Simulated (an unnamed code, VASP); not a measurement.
# AlP in two plane-wave programs, part 2 of 2

Wanted: the spread between two codes on one cell, functional and k mesh. The cell is taken from a series of runs on this material, whose earlier steps may have relaxed, scaled, displaced or heated it; both programs get it as it stands.

VASP 6.6.1 and the unnamed code.

So far: Starting point; VASP: zone-centre phonons, LDA, pair 1; the unnamed code: zone-centre phonons, LDA, pair 1; Side by side.

## (5) VASP: zone-centre phonons, LDA, pair 2

Level of this step: LDA; plane waves and PAW (Al, P) (VASP).

Second derivatives magnify differences that forces hide, and they need a tight electronic threshold. The cell compared in this pair holds 40.29 Å³, against 39.92 Å³ for the pair before.

Contents of INCAR:

```
SYSTEM = AlP
PREC = Accurate
ENCUT = 500
EDIFF = 1E-08
NELM = 120
ISMEAR = 0
SIGMA = 0.01
LREAL = .FALSE.
ALGO = Normal
GGA = CA
NBANDS = 10
LORBIT = 11
LWAVE = .FALSE.
LCHARG = .FALSE.
ISIF = 2
IBRION = 8
LASPH = .TRUE.
GGA_COMPAT = .FALSE.
EFERMI = MIDGAP
KPAR = 2
```

Contents of POSCAR:

```
AlP
1.0
    0.0139442042      2.7301743009      2.7029426186
    2.7301743009      0.0139442042      2.7029426186
    2.7441185050      2.7441185050     -0.0000000001
Al P
1 1
Direct
    0.9992163969      0.9992163969      0.0007836031
    0.7507836031      0.7507836031      0.7492163969
```

Contents of KPOINTS:

```
Automatic mesh
0
Gamma
12 12 12
0 0 0
```

Potentials, in the order of the species: Al and P (LDA family, release 64).

Run with:

```sh
> mpirun -np 2 vasp_std
```

Numbers of over 12 decimals in the logs are rounded to 6 here.

The log of the run:

```text
[... set-up lines as in an earlier step ...]
 entering main loop
       N       E                     dE             d eps       ncg     rms          rms(c)
DAV:   1     0.104434399080E+02    0.10443E+02   -0.30693E+03  5632   0.591E+02
DAV:   2    -0.110181402006E+02   -0.21462E+02   -0.20541E+02  7454   0.908E+01
DAV:   3    -0.118410553855E+02   -0.82292E+00   -0.82167E+00  7098   0.181E+01
DAV:   4    -0.118469748279E+02   -0.59194E-02   -0.59188E-02  6838   0.183E+00
[...]
DAV:  11    -0.114118988991E+02   -0.21044E-05   -0.46302E-06  6666   0.124E-02    0.128E-02
DAV:  12    -0.114118986702E+02    0.22892E-06   -0.13861E-06  6220   0.512E-03    0.167E-03
DAV:  13    -0.114118986658E+02    0.43963E-08   -0.57273E-08  6304   0.138E-03
   1 F= -.11411899E+02 E0= -.11411899E+02  d E =0.000000E+00
 Linear response reoptimize wavefunctions to high precision
DAV:   1    -0.114118986658E+02   -0.39790E-11   -0.19494E-09  5834   0.270E-04
DAV:   2    -0.114118986658E+02   -0.25011E-11   -0.70473E-11  3192   0.617E-05
 Linear response DOF=           4
 Linear response progress:
[...]
RMM:  10    -0.497496098092E-01   -0.30996E-07   -0.61097E-08 31849   0.130E-05    0.885E-06
RMM:  11    -0.497496261505E-01   -0.16341E-07   -0.37112E-08 30331   0.544E-06    0.180E-06
RMM:  12    -0.497496213534E-01    0.47971E-08   -0.14853E-08 21495   0.326E-06    0.535E-07
 first order change of Fermi-energy   0.60128E-04
 force on displaced ion       2 direction 1 : -10.205   0.062   0.000
 Linear response progress:
  Degree of freedom:   4/  4
       N       E                     dE             d eps       ncg     rms          rms(c)
RMM:   1    -0.500227875066E-01   -0.50023E-01    0.39771E-02 13052   0.148E+00
RMM:   2    -0.489563912766E-01    0.10664E-02   -0.10910E-03  8677   0.215E-01    0.114E-01
RMM:   3    -0.492057927782E-01   -0.24940E-03   -0.14647E-04  8953   0.580E-02    0.604E-02
RMM:   4    -0.496531122119E-01   -0.44732E-03   -0.95888E-05  8986   0.439E-02    0.139E-02
[...]
RMM:   8    -0.496490754340E-01    0.74864E-06   -0.15324E-08  9765   0.190E-04    0.127E-04
RMM:   9    -0.496488779984E-01    0.19744E-06    0.66368E-09  9666   0.495E-05    0.214E-05
RMM:  10    -0.496488851112E-01   -0.71128E-08   -0.24986E-08 10067   0.112E-05    0.851E-06
 first order change of Fermi-energy  -0.14843E+00
 force on displaced ion       2 direction 3 :  -0.000  -0.000 -10.134
 Linear response finished
```

OUTCAR, selected parts (step 5):

```text
  Total       -0.1434076     -0.1434076      0.0126059     -0.1577365      0.0000000      0.0000000
  in kB       -5.7022531     -5.7022531      0.5012415     -6.2720079      0.0000000      0.0000000
  external PRESSURE =      -3.6344215 kB  Pullay stress =       0.0000000 kB

 POSITION                                       TOTAL-FORCE (eV/Angst)
 -----------------------------------------------------------------------------------
      2.74412      2.74412      5.40165        -0.000000     -0.000000     -0.001218
      4.11618      4.11618      4.05865         0.000000      0.000000      0.001218
 -----------------------------------------------------------------------------------
    total drift:                                0.000000      0.000000     -0.000037

[... 1 part as in an earlier step ...]

[... 1 further part left out ...]
```

## (6) the unnamed code: zone-centre phonons, LDA, pair 2

The same cell, functional (in two slightly different forms) and mesh now go to the unnamed code, which takes its cutoff from its data sets.

The cell is taken from a series of runs on this material, whose earlier steps may have relaxed, scaled, displaced or heated it; both programs get it as it stands.

Contents of input.yaml:

```yaml
crystal:
  lattice:
    - [0.0139442042, 2.7301743009, 2.7029426186]
    - [2.7301743009, 0.0139442042, 2.7029426186]
    - [2.744118505, 2.744118505, -1.0e-10]
  atoms:
    - { symbol: Al, position: [-0.0007836031, -0.0007836031, 0.0007836031] }
    - { symbol: P, position: [0.7507836031, 0.7507836031, 0.7492163969] }
kpoints:
  mp_grid: { grid: [12, 12, 12] }
hamiltonian:
  xc: lda
  pseudopotentials: { kind: paw, paw: { folder: soft_1 }, xc_functional: pbe }
scf:
  occupations: { method: fixed }
output:
  eigenvalues: true
phonons:
  method: dfpt
```

Run with:

```sh
> dft run input.yaml --threads 4 --pin off --max-ram 10240MiB --backend cpu --events-out ev --progress --plain --runs-dir out
```

The log of the run:

```text
[...]
Crystal: 2 atoms, lattice volume = 40.294 Å³
Basis set: ecut = 420 eV, 781 PW (Γ), exchange–correlation on 54×54×54 points (8 copies of the dense FFT grid, shifted against one another)
Bands: 8, of which v1, the nominal top of the filled ones, is band 4 counted from 1 (3 counted from 0)
Symmetry: 4 space group operations
k-points: 476 of 1728 (irreducible under 2 space group operations, time reversal used)
[...]
SCF converged after 8 iterations
Free energy (F): -1240.039695 eV
[...]
Internal energy: -1240.039695 eV  (E = F + TS)
E sigma→0 (E₀):  -1240.039695 eV
Fermi energy:    4.979000 eV
[...]
--- Band table (eV; the first three rows and the last of 476) ---
[...]
ASR residual: 2.038e-4 → 0.000e0 eV/Å²; symmetrization residual: 2.999e-7 eV/Å²
  ASR residual per site (eV/Å²): 3.62e-5 2.04e-4
  Γ frequencies (cm⁻¹): 0.00 0.00 0.00 436.61 436.76 439.47
[...]
```

Wall time 14 s (4 threads of Arm Neoverse V2, shared host); peak memory 0.66 GiB.

## (7) Side by side

The two programs side by side:

```csv
quantity,unnamed code,VASP,difference
optical mode 1 (cm⁻¹),436.6,437.2,-0.12 %
optical mode 2 (cm⁻¹),436.8,437.3,-0.13 %
optical mode 3 (cm⁻¹),439.5,440.0,-0.13 %
```

Modes are paired by rising frequency, not by their patterns, so a pair may set unlike modes beside each other; they are those without the splitting of longitudinal modes.

## (8) VASP: zone-centre phonons, LDA, pair 3

Second derivatives magnify differences that forces hide, and they need a tight electronic threshold. The cell compared in this pair holds 40.47 Å³, against 40.29 Å³ for the pair before.

INCAR is that of step 5.

Contents of POSCAR:

```
AlP
1.0
    0.0277959804      2.7434920148      2.6886560192
    2.7434920148      0.0277959804      2.6886560192
    2.7712879951      2.7712879951     -0.0000000001
Al P
1 1
Direct
    0.9984347071      0.9984347071      0.0015652929
    0.7515652929      0.7515652929      0.7484347071
```

KPOINTS is that of step 5.

Run with:

```sh
> mpirun -np 2 vasp_std
```

The log of the run:

```text
[... set-up lines as in an earlier step ...]
 entering main loop
       N       E                     dE             d eps       ncg     rms          rms(c)
DAV:   1     0.103125085197E+02    0.10313E+02   -0.31230E+03  5696   0.594E+02
DAV:   2    -0.110153984595E+02   -0.21328E+02   -0.20255E+02  7404   0.901E+01
DAV:   3    -0.118347933922E+02   -0.81939E+00   -0.81805E+00  7000   0.180E+01
DAV:   4    -0.118411707306E+02   -0.63773E-02   -0.63765E-02  6958   0.190E+00
[...]
DAV:  11    -0.114074002055E+02   -0.21348E-05   -0.47675E-06  6630   0.127E-02    0.127E-02
DAV:  12    -0.114073999805E+02    0.22506E-06   -0.11806E-06  6214   0.480E-03    0.959E-04
DAV:  13    -0.114073999829E+02   -0.24098E-08   -0.52243E-08  6348   0.138E-03
   1 F= -.11407400E+02 E0= -.11407400E+02  d E =0.000000E+00
 Linear response reoptimize wavefunctions to high precision
DAV:   1    -0.114073999834E+02   -0.54882E-09   -0.32614E-09  6316   0.298E-04
DAV:   2    -0.114073999835E+02   -0.68781E-11   -0.17813E-10  3238   0.923E-05
 Linear response DOF=           4
 Linear response progress:
[...]
RMM:   9    -0.497666706720E-01    0.26833E-06    0.55787E-08 30064   0.653E-05    0.140E-05
RMM:  10    -0.497667062030E-01   -0.35531E-07   -0.94607E-09 31810   0.138E-05    0.802E-06
RMM:  11    -0.497667156079E-01   -0.94049E-08    0.89323E-09 29608   0.596E-06    0.245E-06
 first order change of Fermi-energy   0.60849E-04
 force on displaced ion       2 direction 1 : -10.100   0.138  -0.000
 Linear response progress:
  Degree of freedom:   4/  4
       N       E                     dE             d eps       ncg     rms          rms(c)
RMM:   1    -0.499222393481E-01   -0.49922E-01    0.39645E-02 13075   0.147E+00
RMM:   2    -0.488880459597E-01    0.10342E-02   -0.10426E-03  8683   0.214E-01    0.112E-01
RMM:   3    -0.491379605568E-01   -0.24991E-03   -0.13627E-04  8979   0.572E-02    0.598E-02
RMM:   4    -0.495790724604E-01   -0.44111E-03   -0.90948E-05  9001   0.432E-02    0.137E-02
[...]
RMM:   8    -0.495745320142E-01    0.71664E-06   -0.49731E-09  9772   0.178E-04    0.139E-04
RMM:   9    -0.495744295032E-01    0.10251E-06   -0.59441E-09  9799   0.357E-05    0.246E-05
RMM:  10    -0.495744255327E-01    0.39705E-08   -0.24059E-08 10023   0.941E-06    0.105E-05
 first order change of Fermi-energy  -0.29633E+00
 force on displaced ion       2 direction 3 :  -0.000  -0.000  -9.971
 Linear response finished
```

Parts of OUTCAR (step 8):

```text
  Total       -0.2945342     -0.2945342      0.0122475     -0.3096828      0.0000000      0.0000000
  in kB      -11.6605290    -11.6605290      0.4848745    -12.2602582      0.0000000      0.0000000
  external PRESSURE =      -7.6120612 kB  Pullay stress =       0.0000000 kB

 POSITION                                       TOTAL-FORCE (eV/Angst)
 -----------------------------------------------------------------------------------
      2.77129      2.77129      5.36889        -0.000000     -0.000000     -0.001575
      4.15693      4.15693      4.04140         0.000000      0.000000      0.001575
 -----------------------------------------------------------------------------------
    total drift:                                0.000004      0.000004     -0.000006

[... 1 part as in an earlier step ...]

[... 1 further part left out ...]
```

## (9) the unnamed code: zone-centre phonons, LDA, pair 3

The same cell, functional (in two slightly different forms) and mesh now go to the unnamed code, which takes its cutoff from its data sets.

The cell is taken from a series of runs on this material, whose earlier steps may have relaxed, scaled, displaced or heated it; both programs get it as it stands.

input.yaml, the sections that differ from step 6:

```yaml
crystal:
  lattice:
    - [0.0277959804, 2.7434920148, 2.6886560192]
    - [2.7434920148, 0.0277959804, 2.6886560192]
    - [2.7712879951, 2.7712879951, -1.0e-10]
  atoms:
    - { symbol: Al, position: [-0.0015652929, -0.0015652929, 0.0015652929] }
    - { symbol: P, position: [0.7515652929, 0.7515652929, 0.7484347071] }
# kpoints, hamiltonian, scf, output, phonons: as in step 6
```

Run with:

```sh
> dft run input.yaml --threads 4 --pin off --max-ram 10240MiB --backend cpu --events-out ev --progress --plain --runs-dir out
```

The log of the run:

```text
[...]
Crystal: 2 atoms, lattice volume = 40.470 Å³
Basis set: ecut = 420 eV, 797 PW (Γ), exchange–correlation on 54×54×54 points (8 copies of the dense FFT grid, shifted against one another)
Bands: 8, of which v1, the nominal top of the filled ones, is band 4 counted from 1 (3 counted from 0)
Symmetry: 4 space group operations
k-points: 476 of 1728 (irreducible under 2 space group operations, time reversal used)
[...]
SCF converged after 8 iterations
Free energy (F): -1240.035130 eV
[...]
Internal energy: -1240.035130 eV  (E = F + TS)
E sigma→0 (E₀):  -1240.035130 eV
Fermi energy:    4.966548 eV
[...]
--- Band table (eV; the first three rows and the last of 476) ---
[...]
ASR residual: 1.651e-4 → 0.000e0 eV/Å²; symmetrization residual: 4.938e-7 eV/Å²
  ASR residual per site (eV/Å²): 2.06e-5 1.65e-4
  Γ frequencies (cm⁻¹): 0.00 0.00 0.00 432.96 433.15 438.85
[...]
```

Wall time 14 s (4 threads of Arm Neoverse V2, shared host); peak memory 0.67 GiB.

## (10) Differences

The two programs side by side:

```
             quantity  unnamed  VASP  difference
optical mode 1 (cm⁻¹)   433.0  433.5     -0.11 %
optical mode 2 (cm⁻¹)   433.1  433.6     -0.11 %
optical mode 3 (cm⁻¹)   438.9  439.4     -0.13 %
```

Modes are paired by rising frequency, not by their patterns, so a pair may set unlike modes beside each other; they are those without the splitting of longitudinal modes.

## (11) Summary of results

| Item | Value |
| --- | --- |
| r.m.s. difference of the optical zone-centre modes, each program's sorted by frequency (zone-centre phonons, LDA, pair 1) | 0.58 cm⁻¹ |
| r.m.s. difference of the optical zone-centre modes, each program's sorted by frequency (zone-centre phonons, LDA, pair 2) | 0.56 cm⁻¹ |
| r.m.s. difference of the optical zone-centre modes, each program's sorted by frequency (zone-centre phonons, LDA, pair 3) | 0.52 cm⁻¹ |

What this shows: The r.m.s. difference of the optical zone-centre modes, each program's sorted by frequency is 0.58 cm⁻¹ (zone-centre phonons, LDA, pair 1). Such differences can come from data sets, numerical settings and the points named under the comparisons, not from the functional's error against experiment.

[Lines on the potential files, build, host, timing and source positions are cut from VASP's logs without a mark.]

[Logs are printed without paths, hosts, clocks, repeated set-up lines and the standing remarks that a program may print on its own settings, such as how far it seeks lower states.]

[Hosts, paths, dates, database ids (printed as entryN), source tags and the programs' standing remarks are cut or masked in the printed files.]

[VASP runs that did not converge can be left out without a line of their own.]
